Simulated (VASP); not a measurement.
# SmCu (Pm-3m) in VASP: further runs, part 2 of 3

VASP 6.6.1. Earlier steps stand in the parts before.

## Step 3: Single point, PBE, collinear spin, ferromagnetic start

File INCAR:

```
SYSTEM = SmCu
ADDGRID = .False. ; ALGO = Normal
EDIFF = 1E-6 ; ENCUT = 520
GGA = PE ; ISIF = 2
ISMEAR = 1 ; ISPIN = 2
LASPH = .True. ; LCHARG = .False.
LMAXMIX = 6 ; LORBIT = 11
LREAL = .False. ; LWAVE = .False.
MAGMOM = 5 0.6 ; NBANDS = 25
NELM = 100 ; PREC = Accurate
SIGMA = 0.15
```

File KPOINTS:

```
k-points
0
Gamma
  5 5 5
  0 0 0
```

File POSCAR:

```
SmCu
1.0
    3.5215754400      0.0000000000      0.0000000000
    0.0000000000      3.5215754400      0.0000000000
    0.0000000000      0.0000000000      3.5215754400
Sm Cu
1 1
Direct
    0.5000000000      0.5000000000      0.5000000000
    0.0000000000      0.0000000000      0.0000000000
```

Potentials or basis: VASP PAW PBE potentials, release 64 (Sm_3, Cu_pv), 4f in core.

The run is started by

```bash
cat potpaw_PBE.64/Sm_3/POTCAR potpaw_PBE.64/Cu_pv/POTCAR > POTCAR
mpirun -np 1 vasp_std > vasp.out
```

OUTCAR:

```text
SYSTEM = SmCu
   EDIFF = 1E-6
   ENCUT = 520
   GGA = PE
   ISIF = 2
   ISMEAR = 1
   ISPIN = 2
   LASPH = .True.
   LORBIT = 11
   LREAL = .False.
   NELM = 100
   PREC = Accurate

 Found     10 irreducible k-points:

 Following reciprocal coordinates:
            Coordinates               Weight
  0.000000  0.000000  0.000000      1.000000
  0.200000  0.000000  0.000000      6.000000
  0.400000  0.000000  0.000000      6.000000
  0.200000  0.200000  0.000000     12.000000
  0.400000  0.200000  0.000000     24.000000
  0.400000  0.400000  0.000000     12.000000
   k-points           NKPTS =     10   k-points in BZ     NKDIM =     10   number of bands    NBANDS=     25
   number of dos      NEDOS =    301   number of ions     NIONS =      2
   total plane-waves  NPLWV =  21952
   dimension x,y,z NGX =    28 NGY =   28 NGZ =   28
   dimension x,y,z NGXF=    56 NGYF=   56 NGZF=   56
   ions per type =               1   1
   NGX,Y,Z   is equivalent  to a cutoff of  13.22, 13.22, 13.22 a.u.
   NGXF,Y,Z  is equivalent  to a cutoff of  26.44, 26.44, 26.44 a.u.
 SYSTEM =  SmCu
   PREC   = accura    normal or accurate (medium, high low for compatibility)
   ISTART =      0    job   : 0-new  1-cont  2-samecut
   ICHARG =      2    charge: 1-file 2-atom 10-const
   ISPIN  =      2    spin polarized calculation?
   LNONCOLLINEAR =      F non collinear calculations
   LSORBIT =      F    spin-orbit coupling
   LASPH  =      T    aspherical Exc in radial PAW
   ENCUT  =  520.0 eV  38.22 Ry    6.18 a.u.   6.55  6.55  6.55*2*pi/ulx,y,z
   NELM   =    100;   NELMIN=  2; NELMDL= -5     # of ELM steps
   EDIFF  = 0.1E-05   stopping-criterion for ELM
   LREAL  =      F    real-space projection
   EDIFFG = 0.1E-04   stopping-criterion for IOM
   NSW    =      0    number of steps for IOM
   IBRION =     -1    ionic relax: 0-MD 1-quasi-New 2-CG
   NFREE  =      0    steps in history (QN), initial steepest desc. (CG)
   ISIF   =      2    stress and relaxation
   ISYM   =      2    0-nonsym 1-usesym 2-fastsym
   POTIM  = 0.5000    time-step for ionic-motion
   TEBEG  =    0.0;   TEEND  =   0.0 temperature during run
   PSTRESS=    0.0 pullay stress
   NELECT =      28.0000    total number of electrons
   NUPDOWN=      -1.0000    fix difference up-down
   EMIN   =  10.00;   EMAX   =-10.00  energy-range for DOS
   EFERMI =   0.00;   METHOD = LEGACY
   ISMEAR =     1;   SIGMA  =   0.15  broadening in eV -4-tet -1-fermi 0-gaus
   EFERMI_NEDOS =   21; number of points for ismear=-14 and -15
   IALGO  =     38    algorithm
   IMIX   =      4    mixing-type and parameters
     AMIX     =   0.40;   BMIX     =  1.00
     AMIX_MAG =   1.60;   BMIX_MAG =  1.00
  volume/ion in A,a.u.               =      21.84       147.36
  Fermi-wavevector in a.u.,A,eV,Ry     =   1.411640  2.667612 27.112690  1.992726
  Thomas-Fermi vector in A             =   2.533470
   LORBIT       =     11    0 simple, 1 ext, 2 COOP (PROOUT), +10 PAW based schemes
   GGA     = PE    functional components
   LHFCALC =     F    Hartree Fock is set to
   AEXX    =    0.0000 exact exchange contribution
   IVDW    =     0    specifies the selected vdW correction
   LEPSILON=     F    determine dielectric tensor
   LRPA    =     F    only Hartree local field effects (RPA)
 spin polarized calculation
 Methfessel and Paxton  Order N= 1 SIGMA  =   0.15
  energy-cutoff  :      520.00
  volume of cell :       43.67
 maximum number of plane-waves:      1189
 NGX is ok and might be reduce to    28
   NGX = 13   NGY = 13   NGZ = 13

 number of electron      28.0000042 magnetization      -0.0000136

 number of electron      28.0000042 magnetization       0.0003045

 Free energy of the ion-electron system (eV)
  ---------------------------------------------------
  ext. energy  EPLUGINS =         0.00000000
  ---------------------------------------------------
  free energy    TOTEN  =        -8.74910379 eV

  energy without entropy =       -8.74869784  energy(sigma->0) =       -8.74896848

 E-fermi :   4.3087     XC(G=0): -10.8976

 val. band max:        4.2453034497   @ k =   0.4000   0.4000   0.2000
 cond. band min:       4.4238941346   @ k =   0.4000   0.0000   0.0000
 fundamental gap:      0.1785906849
 Fermi energy:         4.3087319600

 spin component 1

 k-point     1 :       0.0000    0.0000    0.0000
  band No.  band energies     occupation
      1     -65.8040      1.00000
      2     -65.8040      1.00000
      3     -65.8040      1.00000
      4     -36.8295      1.00000
      5     -15.9745      1.00000
      6     -15.9745      1.00000
[... 17 lines left out ...]
     24      17.9583      0.00000
     25      18.8974      0.00000

 k-point     2 :       0.2000    0.0000    0.0000
  band No.  band energies     occupation
      1     -65.8039      1.00000
      2     -65.8039      1.00000
      3     -65.8039      1.00000
      4     -36.8136      1.00000
      5     -16.2166      1.00000
      6     -15.9543      1.00000
[... 17 lines left out ...]
     24      19.8411      0.00000
     25      19.8416      0.00000

 k-point     3 :       0.4000    0.0000    0.0000
  band No.  band energies     occupation
      1     -65.8043      1.00000
      2     -65.8040      1.00000
      3     -65.8040      1.00000
      4     -36.7878      1.00000
      5     -16.5823      1.00000
      6     -15.9212      1.00000
[... 17 lines left out ...]
     24      18.4958      0.00000
     25      18.4958      0.00000

 k-point     4 :       0.2000    0.2000    0.0000
  band No.  band energies     occupation
      1     -65.8042      1.00000
      2     -65.8041      1.00000
      3     -65.8039      1.00000
      4     -36.7980      1.00000
      5     -16.2039      1.00000
      6     -16.1748      1.00000
[... 17 lines left out ...]
     24      19.6684      0.00000
     25      20.1851      0.00000

 k-point     5 :       0.4000    0.2000    0.0000
  band No.  band energies     occupation
      1     -65.8043      1.00000
      2     -65.8040      1.00000
      3     -65.8039      1.00000
      4     -36.7726      1.00000
      5     -16.5458      1.00000
      6     -16.1447      1.00000
[... 17 lines left out ...]
     24      18.5046      0.00000
     25      18.7531      0.00000

 k-point     6 :       0.4000    0.4000    0.0000
  band No.  band energies     occupation
      1     -65.8041      1.00000
      2     -65.8041      1.00000
      3     -65.8036      1.00000
      4     -36.7479      1.00000
      5     -16.4904      1.00000
      6     -16.4802      1.00000
[... 17 lines left out ...]
     24      16.8340      0.00000
     25      19.9862      0.00000

 [... further k-points ...]

 spin component 2

 k-point     1 :       0.0000    0.0000    0.0000
  band No.  band energies     occupation
      1     -65.8039      1.00000
      2     -65.8039      1.00000
      3     -65.8039      1.00000
      4     -36.8295      1.00000
      5     -15.9745      1.00000
      6     -15.9745      1.00000
[... 17 lines left out ...]
     24      17.9584      0.00000
     25      18.8977      0.00000

 k-point     2 :       0.2000    0.0000    0.0000
  band No.  band energies     occupation
      1     -65.8039      1.00000
      2     -65.8039      1.00000
      3     -65.8039      1.00000
      4     -36.8136      1.00000
      5     -16.2166      1.00000
      6     -15.9543      1.00000
[... 17 lines left out ...]
     24      19.8412      0.00000
     25      19.8921      0.00000

 k-point     3 :       0.4000    0.0000    0.0000
  band No.  band energies     occupation
      1     -65.8042      1.00000
      2     -65.8039      1.00000
      3     -65.8039      1.00000
      4     -36.7878      1.00000
      5     -16.5823      1.00000
      6     -15.9213      1.00000
[... 17 lines left out ...]
     24      18.4960      0.00000
     25      18.4960      0.00000

 k-point     4 :       0.2000    0.2000    0.0000
  band No.  band energies     occupation
      1     -65.8041      1.00000
      2     -65.8040      1.00000
      3     -65.8038      1.00000
      4     -36.7980      1.00000
      5     -16.2039      1.00000
      6     -16.1749      1.00000
[... 17 lines left out ...]
     24      19.6686      0.00000
     25      20.1853      0.00000

 k-point     5 :       0.4000    0.2000    0.0000
  band No.  band energies     occupation
      1     -65.8042      1.00000
      2     -65.8040      1.00000
      3     -65.8038      1.00000
      4     -36.7726      1.00000
      5     -16.5459      1.00000
      6     -16.1447      1.00000
[... 17 lines left out ...]
     24      18.5049      0.00000
     25      18.7533      0.00000

 k-point     6 :       0.4000    0.4000    0.0000
  band No.  band energies     occupation
      1     -65.8041      1.00000
      2     -65.8041      1.00000
      3     -65.8036      1.00000
      4     -36.7479      1.00000
      5     -16.4904      1.00000
      6     -16.4802      1.00000
[... 17 lines left out ...]
     24      16.8341      0.00000
     25      19.9863      0.00000

 [... further k-points ...]
[... 5 lines left out ...]
  --------------------------------------------------------------------------------------
  -------------------------------------------------------------------------------------
  Total        0.4210225      0.4210225      0.4210225      0.0000000      0.0000000     -0.0000000
  in kB       15.4456024     15.4456024     15.4456024      0.0000000      0.0000000     -0.0000000
  external PRESSURE =      15.4456024 kB  Pullay stress =       0.0000000 kB

 VOLUME and BASIS-vectors are now :
 -----------------------------------------------------------------------------
  energy-cutoff  :      520.00
  volume of cell :       43.67
      direct lattice vectors                 reciprocal lattice vectors
     3.521575440  0.000000000  0.000000000     0.283963816  0.000000000  0.000000000
     0.000000000  3.521575440  0.000000000     0.000000000  0.283963816  0.000000000
     0.000000000  0.000000000  3.521575440     0.000000000  0.000000000  0.283963816

 POSITION                                       TOTAL-FORCE (eV/Angst)
 -----------------------------------------------------------------------------------
      1.76079      1.76079      1.76079         0.000000      0.000000      0.000000
      0.00000      0.00000      0.00000         0.000000      0.000000      0.000000
 -----------------------------------------------------------------------------------
    total drift:                               -0.000000      0.000000      0.000000

  FREE ENERGIE OF THE ION-ELECTRON SYSTEM (eV)
  ---------------------------------------------------
  free  energy   TOTEN  =        -8.7491037939 eV

  energy  without entropy=       -8.7486978403  energy(sigma->0) =       -8.74896848

 total charge

# of ion       s       p       d       tot
------------------------------------------
    1        2.209   5.927   0.908   9.044
    2        0.364   6.140   8.830  15.334
--------------------------------------------------
tot          2.574  12.067   9.737  24.378

 magnetization (x)

# of ion       s       p       d       tot
------------------------------------------
    1        0.000   0.000   0.000   0.000
    2        0.000   0.000   0.000   0.000
--------------------------------------------------
tot          0.000   0.000   0.000   0.000
```

stdout:

```text
POSCAR found type information on POSCAR SmCu
 POSCAR found :  2 types and       2 ions
 scaLAPACK will be used
 LDA part: xc-table for (Slater+PW92), standard interpolation
 POSCAR, INCAR and KPOINTS ok, starting setup
 FFT: planning ... GRIDC
 FFT: planning ... GRID_SOFT
 FFT: planning ... GRID
 WAVECAR not read
 entering main loop
```

Run time: 30 s. Hardware: 1 thread of AMD EPYC 7R43 (Zen 3), shared host; peak memory 0.14 GiB.

These settings aren't checked as converged: the numbers below hold their error.

Results:

```
Free energy                                           : -8.7491 eV
Pressure                                              : 1.5 GPa
Band gap on the k mesh                                : none (metal or under the smearing width)
Net moment                                            : 0.00 μB per cell
Valence electrons inside the program's atomic spheres : Sm 9.04; Cu 15.33
```

Caveat: the magnetic or orbital state may not be the lowest; spin-orbit coupling is left out, which moves the levels of the heavy elements; the 4f electrons are frozen in the core as for a trivalent ion, so they carry no moment and show no levels.

## Step 4: Single point, PBE, collinear spin, ferromagnetic start

Changes to INCAR since step 3:

```diff
@@ -2,3 +2,3 @@
 ADDGRID = .False. ; ALGO = Normal
-EDIFF = 1E-6 ; ENCUT = 520
+EDIFF = 1E-6 ; ENCUT = 400
 GGA = PE ; ISIF = 2
```

File KPOINTS:

```
k-points
0
Gamma
  6 6 6
  0 0 0
```

POSCAR is that of step 3.

Potentials or basis: VASP PAW PBE potentials, release 64 (Sm_3, Cu_pv), 4f in core.

The run is started by

```bash
cat potpaw_PBE.64/Sm_3/POTCAR potpaw_PBE.64/Cu_pv/POTCAR > POTCAR
mpirun -np 1 vasp_std > vasp.out
```

OUTCAR:

```text
SYSTEM = SmCu
   EDIFF = 1E-6
   ENCUT = 400
   GGA = PE
   ISIF = 2
   ISMEAR = 1
   ISPIN = 2
   LASPH = .True.
   LORBIT = 11
   LREAL = .False.
   NELM = 100
   PREC = Accurate

 Found     20 irreducible k-points:

 Following reciprocal coordinates:
            Coordinates               Weight
  0.000000  0.000000  0.000000      1.000000
  0.166667  0.000000  0.000000      6.000000
  0.333333  0.000000  0.000000      6.000000
  0.500000  0.000000  0.000000      3.000000
  0.166667  0.166667  0.000000     12.000000
  0.333333  0.166667  0.000000     24.000000
   k-points           NKPTS =     20   k-points in BZ     NKDIM =     20   number of bands    NBANDS=     25
[... 431 lines left out ...]
 -----------------------------------------------------------------------------
  energy-cutoff  :      400.00
  volume of cell :       43.67
      direct lattice vectors                 reciprocal lattice vectors
     3.521575440  0.000000000  0.000000000     0.283963816  0.000000000  0.000000000
     0.000000000  3.521575440  0.000000000     0.000000000  0.283963816  0.000000000
     0.000000000  0.000000000  3.521575440     0.000000000  0.000000000  0.283963816

 POSITION                                       TOTAL-FORCE (eV/Angst)
 -----------------------------------------------------------------------------------
      1.76079      1.76079      1.76079         0.000000      0.000000      0.000000
      0.00000      0.00000      0.00000         0.000000      0.000000      0.000000
 -----------------------------------------------------------------------------------
    total drift:                                0.000000      0.000000     -0.000000

  FREE ENERGIE OF THE ION-ELECTRON SYSTEM (eV)
  ---------------------------------------------------
  free  energy   TOTEN  =        -8.7660751162 eV

  energy  without entropy=       -8.7650882481  energy(sigma->0) =       -8.76574616

 total charge

# of ion       s       p       d       tot
------------------------------------------
    1        2.212   5.921   0.924   9.057
    2        0.370   6.134   8.829  15.333
--------------------------------------------------
tot          2.582  12.055   9.753  24.390

 magnetization (x)

# of ion       s       p       d       tot
------------------------------------------
    1       -0.000  -0.000  -0.000  -0.000
    2        0.000  -0.000   0.000   0.000
--------------------------------------------------
tot          0.000  -0.000  -0.000  -0.000
```

OSZICAR:

```text
N       E                     dE             d eps       ncg     rms          rms(c)
DAV:   1     0.218661234416E+03    0.21866E+03   -0.14701E+04  2312   0.101E+03
DAV:   2    -0.188390282976E+01   -0.22055E+03   -0.21178E+03  2232   0.332E+02
DAV:   3    -0.773584300260E+01   -0.58519E+01   -0.57828E+01  2286   0.621E+01
DAV:   4    -0.780462592671E+01   -0.68783E-01   -0.68729E-01  2158   0.654E+00
DAV:   5    -0.780643246758E+01   -0.18065E-02   -0.18065E-02  2233   0.106E+00    0.228E+01
DAV:   6    -0.152477419118E+02   -0.74413E+01   -0.10752E+02  2331   0.964E+01    0.350E+01
DAV:   7    -0.961032548750E+01    0.56374E+01   -0.11707E+01  2307   0.344E+01    0.787E+00
DAV:   8    -0.878627941816E+01    0.82405E+00   -0.23641E+00  2331   0.152E+01    0.221E+00
DAV:   9    -0.876702321970E+01    0.19256E-01   -0.14409E-01  2344   0.238E+00    0.945E-01
DAV:  10    -0.876612582473E+01    0.89739E-03   -0.24189E-02  2418   0.103E+00    0.359E-01
DAV:  11    -0.876605478260E+01    0.71042E-04   -0.30167E-03  2131   0.447E-01    0.125E-01
DAV:  12    -0.876605201631E+01    0.27663E-05   -0.24341E-04  2333   0.108E-01    0.614E-02
DAV:  13    -0.876607376328E+01   -0.21747E-04   -0.56536E-05  2138   0.779E-02    0.173E-02
DAV:  14    -0.876607505388E+01   -0.12906E-05   -0.36279E-06  2146   0.200E-02    0.999E-03
DAV:  15    -0.876607511621E+01   -0.62330E-07   -0.10741E-06  1481   0.843E-03
   1 F= -.87660751E+01 E0= -.87657462E+01  d E =-.986868E-03  mag=    -0.0001
```

stdout:

```text
POSCAR found type information on POSCAR SmCu
 POSCAR found :  2 types and       2 ions
 scaLAPACK will be used
 LDA part: xc-table for (Slater+PW92), standard interpolation
 POSCAR, INCAR and KPOINTS ok, starting setup
 FFT: planning ... GRIDC
 FFT: planning ... GRID_SOFT
 FFT: planning ... GRID
 WAVECAR not read
 entering main loop
```

Wall time 37 s (1 thread of AMD EPYC 7R43 (Zen 3), shared host); peak memory 0.12 GiB.

The run converged, but some of its settings lie outside the range that counts as converged, so its numbers aren't taken as properties of the crystal.

What came out:

```
Free energy                                           : -8.7661 eV
Band gap on the k mesh                                : none (metal or under the smearing width)
Net moment                                            : 0.00 μB per cell
Valence electrons inside the program's atomic spheres : Sm 9.06; Cu 15.33
```

Caveat: the cutoff is under 1.25 times the usual one of these potentials, so pressure, stress and relaxed cells hold a basis-set (Pulay) error; the magnetic or orbital state may not be the lowest; spin-orbit coupling is left out, which moves the levels of the heavy elements; the 4f electrons are frozen in the core as for a trivalent ion, so they carry no moment and show no levels.

[end of part 2 of 3]
